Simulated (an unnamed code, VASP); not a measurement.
**Two plane-wave programs on Nb2AlC**

```
Al Nb C
1.0
     3.12257    0.00000    0.00000
    -1.56128    2.70422    0.00000
     0.00000    0.00000   13.93807
Al Nb C
2 4 2
Cartesian
  0.0000 1.8028 10.4535
  1.5613 0.9014 3.4845
  0.0000 1.8028 1.2509
  1.5613 0.9014 8.2200
  1.5613 0.9014 12.6871
  0.0000 1.8028 5.7181
  0.0000 0.0000 0.0000
  0.0000 0.0000 6.9690
```

The cell is a database's computed one.

Alike in both runs: task single point; functional PBE; k mesh 6 × 6 × 2; occupations gaussian, width 0.1 eV; no spin polarisation.

|  | VASP | unnamed code |
| --- | --- | --- |
| version | VASP 6.6.1 | unnamed code |
| potentials or method | VASP PAW PBE potentials, release 64 (Al, Nb_sv, C) | scalar-relativistic, plane waves, PAW |
| plane-wave cutoff (eV) | 520 | 420 |
| valence electrons in the cell | 66 | 66 |

```csv
,VASP,unnamed code,unnamed code less VASP
gap on the k mesh at the Fermi level (eV),none,none,-
pressure (GPa),-1.6,-1.3,+0.29
largest component of the traceless stress (GPa),0.89,0.88,-0.009
rms of the force components (eV/Å),0.029,0.021,-0.0077
```

Atom by atom the forces differ by 0.008 eV/Å (rms over components). A gap of «none» marks a metal or a gap that the smearing closes. With one functional, cell and mesh, what is left measures potentials, basis and numerics.

Caveats: the k mesh is coarse (spacing up to 0.39 Å⁻¹), so the values aren't converged.

Run times:

- unnamed code: 0.85 s of wall time on 4 threads of an Arm Neoverse V2, started by `dft run input.yaml --threads 4 --pin off --max-ram 10240MiB --backend cpu --events-out ev --progress --plain --runs-dir out`.

Each run was timed once on a host shared with other jobs, which can slow it. A time includes anything else that the run computed. The unnamed code was a development build. These times show the scale of the cost.
